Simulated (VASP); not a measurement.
# Mo2N (R-3m) in VASP: a series of runs, part 2 of 2

VASP 6.6.1.

## (4) Single point, PBEsol (biaxial strain in the a-b plane: +2.0 %)

INCAR

```
SYSTEM = Mo2N
ALGO = Normal
EDIFF = 1E-6
ENCUT = 520
GGA = PS
ISIF = 2
ISMEAR = 0
LASPH = .TRUE.
LCHARG = .FALSE.
LREAL = .FALSE.
LWAVE = .FALSE.
NBANDS = 60
NELM = 100
PREC = Accurate
SIGMA = 0.1
```

KPOINTS

```
k-points
0
G
  15 15 4
  0 0 0
```

POSCAR

```
Mo2N
1.0
    2.9315904446      0.0000000000      0.0000000000
   -1.4657952223      2.5388317985      0.0000000000
    0.0000000000      0.0000000000     14.5980773888
Mo N
6 3
Direct
    0.3333333333      0.6666666667      0.9099224389
    0.0000000000      0.0000000000      0.7567442278
    0.0000000000      0.0000000000      0.2432557722
    0.6666666667      0.3333333333      0.0900775611
    0.6666666667      0.3333333333      0.5765891055
    0.3333333333      0.6666666667      0.4234108945
    0.0000000000      0.0000000000      0.0000000000
    0.6666666667      0.3333333333      0.3333333333
    0.3333333333      0.6666666667      0.6666666667
```

Potentials or basis: VASP PAW PBE potentials, release 64 (Mo_sv, N).

Run with:

```
$ cat potpaw_PBE.64/Mo_sv/POTCAR potpaw_PBE.64/N/POTCAR > POTCAR
$ mpirun -np 1 vasp_std > vasp.out
```

OUTCAR:

```text
SYSTEM = Mo2N
   EDIFF = 1E-6
   ENCUT = 520
   GGA = PS
   ISIF = 2
   ISMEAR = 0
   LASPH = .TRUE.
   LREAL = .FALSE.
   NELM = 100
   PREC = Accurate

 ion  position               nearest neighbor table
   1  0.333  0.667  0.910-   7 2.14   7 2.14   7 2.14   2 2.80   2 2.80   2 2.80   4 3.13   4 3.13
                             4 3.13
   2  0.000  0.000  0.757-   9 2.14   9 2.14   9 2.14   1 2.80   1 2.80   1 2.80   5 3.13   5 3.13
                             5 3.13
   3  0.000  0.000  0.243-   8 2.14   8 2.14   8 2.14   4 2.80   4 2.80   4 2.80   6 3.13   6 3.13
                             6 3.13
   4  0.667  0.333  0.090-   7 2.14   7 2.14   7 2.14   3 2.80   3 2.80   3 2.80   1 3.13   1 3.13
                             1 3.13
   5  0.667  0.333  0.577-   9 2.14   9 2.14   9 2.14   6 2.80   6 2.80   6 2.80   2 3.13   2 3.13
                             2 3.13
   6  0.333  0.667  0.423-   8 2.14   8 2.14   8 2.14   5 2.80   5 2.80   5 2.80   3 3.13   3 3.13
                             3 3.13
   7  0.000  0.000  0.000-   1 2.14   4 2.14   1 2.14   4 2.14   4 2.14   1 2.14
   8  0.667  0.333  0.333-   3 2.14   3 2.14   3 2.14   6 2.14   6 2.14   6 2.14
   9  0.333  0.667  0.667-   2 2.14   2 2.14   2 2.14   5 2.14   5 2.14   5 2.14

  LATTYP: Found a hexagonal cell.
 ALAT       =     2.9315904446
 C/A-ratio  =     4.9795759894

  Lattice vectors:

 A1 = (   2.9315904446,   0.0000000000,   0.0000000000)
 A2 = (  -1.4657952223,   2.5388317985,   0.0000000000)
 A3 = (   0.0000000000,   0.0000000000,  14.5980773888)

Analysis of symmetry for initial positions (statically):
=====================================================================
 Subroutine PRICEL returns following result:

  LATTYP: Found a trigonal (rhomboedric) cell.
 ALAT       =     5.1519848495
 COS(alpha) =     0.8381072335

  Lattice vectors:

 A1 = (   1.4657952222,  -0.8462772661,  -4.8660257958)
 A2 = (  -1.4657952220,  -0.8462772663,  -4.8660257972)
 A3 = (  -0.0000000001,   1.6925545324,  -4.8660257958)

   3 primitive cells build up your supercell.

 Routine SETGRP: Setting up the symmetry group for a
 hexagonal supercell.
[... 155 lines left out ...]
  Thomas-Fermi vector in A             =   2.686324
   LORBIT       =      0    0 simple, 1 ext, 2 COOP (PROOUT), +10 PAW based schemes
   GGA     = PS    functional components
   LHFCALC =     F    Hartree Fock is set to
   AEXX    =    0.0000 exact exchange contribution
   IVDW    =     0    specifies the selected vdW correction
   LEPSILON=     F    determine dielectric tensor
   LRPA    =     F    only Hartree local field effects (RPA)
 non-spin polarized calculation
 Gauss-broadening in eV      SIGMA  =   0.10
  energy-cutoff  :      520.00
  volume of cell :      108.65
 maximum number of plane-waves:      2983
 NGX is ok and might be reduce to    24
   NGX = 11   NGY = 11   NGZ = 55

 number of electron      99.0000006 magnetization

 Free energy of the ion-electron system (eV)
  ---------------------------------------------------
  ext. energy  EPLUGINS =         0.00000000
  ---------------------------------------------------
  free energy    TOTEN  =       -99.71437199 eV

  energy without entropy =      -99.68552350  energy(sigma->0) =      -99.69994774

 E-fermi :  12.4931     XC(G=0): -13.6840

 val. band max:       12.4910384747   @ k =   0.2667  -0.0000   0.2500
 cond. band min:      12.4951375963   @ k =   0.4000   0.0000   0.0000
 fundamental gap:      0.0040991216
 Fermi energy:        12.4930500634

 k-point     1 :       0.0000    0.0000    0.0000
  band No.  band energies     occupation
      1     -48.8557      2.00000
      2     -48.8286      2.00000
      3     -48.8286      2.00000
      4     -48.7218      2.00000
      5     -48.7218      2.00000
      6     -48.6941      2.00000
[... 1501 lines left out ...]
     59      15.4899      0.00000
     60      15.5470      0.00000

 [... further k-points ...]
[... 5 lines left out ...]
  --------------------------------------------------------------------------------------
  -------------------------------------------------------------------------------------
  Total       -7.0379488     -7.0379488     -1.9267884      0.0000000      0.0000000      0.0000000
  in kB     -103.7824216   -103.7824216    -28.4126486      0.0000000      0.0000000      0.0000000
  external PRESSURE =     -78.6591640 kB  Pullay stress =       0.0000000 kB

 VOLUME and BASIS-vectors are now :
 -----------------------------------------------------------------------------
  energy-cutoff  :      520.00
  volume of cell :      108.65
      direct lattice vectors                 reciprocal lattice vectors
     2.931590445  0.000000000  0.000000000     0.341111768  0.196940971  0.000000000
    -1.465795222  2.538831798  0.000000000     0.000000000  0.393881942  0.000000000
     0.000000000  0.000000000 14.598077389     0.000000000  0.000000000  0.068502171

 POSITION                                       TOTAL-FORCE (eV/Angst)
 -----------------------------------------------------------------------------------
     -0.00000      1.69255     13.28312         0.000000     -0.000000      0.131807
      0.00000      0.00000     11.04701        -0.000000      0.000000     -0.131807
      0.00000      0.00000      3.55107         0.000000     -0.000000      0.131807
      1.46580      0.84628      1.31496        -0.000000      0.000000     -0.131807
      1.46580      0.84628      8.41709         0.000000     -0.000000      0.131807
     -0.00000      1.69255      6.18099        -0.000000     -0.000000     -0.131807
      0.00000      0.00000      0.00000         0.000000      0.000000      0.000000
      1.46580      0.84628      4.86603         0.000000      0.000000      0.000000
     -0.00000      1.69255      9.73205         0.000000      0.000000      0.000000
 -----------------------------------------------------------------------------------
    total drift:                               -0.000000      0.000000      0.000000

  FREE ENERGIE OF THE ION-ELECTRON SYSTEM (eV)
  ---------------------------------------------------
  free  energy   TOTEN  =       -99.7143719897 eV

  energy  without entropy=      -99.6855234965  energy(sigma->0) =      -99.69994774
```

OSZICAR:

```text
N       E                     dE             d eps       ncg     rms          rms(c)
DAV:   1     0.119987936973E+04    0.11999E+04   -0.60791E+04 12000   0.174E+03
DAV:   2    -0.448034458298E+02   -0.12447E+04   -0.12110E+04 13028   0.543E+02
DAV:   3    -0.108492358595E+03   -0.63689E+02   -0.62121E+02 15772   0.113E+02
DAV:   4    -0.109964593994E+03   -0.14722E+01   -0.14447E+01 14584   0.149E+01
DAV:   5    -0.110006606430E+03   -0.42012E-01   -0.41818E-01 15140   0.209E+00    0.566E+01
DAV:   6    -0.100971329763E+03    0.90353E+01   -0.65761E+01 14284   0.316E+01    0.156E+01
DAV:   7    -0.999662370642E+02    0.10051E+01   -0.10552E+01 13884   0.121E+01    0.926E+00
DAV:   8    -0.997178558500E+02    0.24838E+00   -0.14971E+00 14916   0.582E+00    0.975E-01
DAV:   9    -0.997175244086E+02    0.33144E-03   -0.14267E-01 14484   0.145E+00    0.532E-01
DAV:  10    -0.997148845999E+02    0.26398E-02   -0.35530E-02 14560   0.794E-01    0.172E-01
DAV:  11    -0.997144110289E+02    0.47357E-03   -0.59867E-03 14544   0.254E-01    0.536E-02
DAV:  12    -0.997143735205E+02    0.37508E-04   -0.58046E-04 14804   0.103E-01    0.150E-02
DAV:  13    -0.997143723259E+02    0.11946E-05   -0.31563E-05 13596   0.303E-02    0.519E-03
DAV:  14    -0.997143719897E+02    0.33622E-06   -0.23112E-06 11248   0.603E-03
   1 F= -.99714372E+02 E0= -.99699948E+02  d E =-.288485E-01
```

Wall time 5.8 min (1 thread of Intel Xeon 6975P-C (Granite Rapids), shared host); peak memory 0.56 GiB.

What came out:

| Quantity | Value |
| --- | --- |
| Free energy | -99.7144 eV |
| Pressure | -7.9 GPa |
| Largest force | 0.132 eV/Å |
| Band gap on the k mesh | zero (an odd number of electrons leaves a band half filled) |

Forces on the atoms (eV/Å):
```
Mo   0.000  0.000  0.132
Mo   0.000  0.000 -0.132
Mo   0.000  0.000  0.132
Mo   0.000  0.000 -0.132
Mo   0.000  0.000  0.132
Mo   0.000  0.000 -0.132
N    0.000  0.000  0.000
N    0.000  0.000  0.000
N    0.000  0.000  0.000
```

Caveat: the cell differs from its parent crystal (biaxial strain in the a-b plane: +2.0 %); the PAW data sets were made with another functional, which shifts forces and pressure a little.

## (5) Summary

```tsv
cell	k mesh	gap on the mesh (eV)	pressure (GPa)	largest force (eV/Å)
a = 5.197 Å, angles 32.1°, 3 atoms	18 × 18 × 18	none	0.6	0.03
a = 2.932, b = 2.932, c = 14.502 Å, angles 90.0, 90.0, 120.0°, 9 atoms	15 × 15 × 4	none	-5.6	0.02
a = 2.932, b = 2.932, c = 14.598 Å, angles 90.0, 90.0, 120.0°, 9 atoms	15 × 15 × 4	none	-7.9	0.13
```

Alike in all rows: task single point; level PBEsol; potentials or basis VASP PAW PBE potentials, release 64 (Mo_sv, N); no spin polarisation; cutoff (eV) 520; smearing gaussian 0.1 eV.

Caveats: the PAW data sets were made with another functional, which shifts forces and pressure a little.

Absolute energies hang on the potentials; compare differences alone.
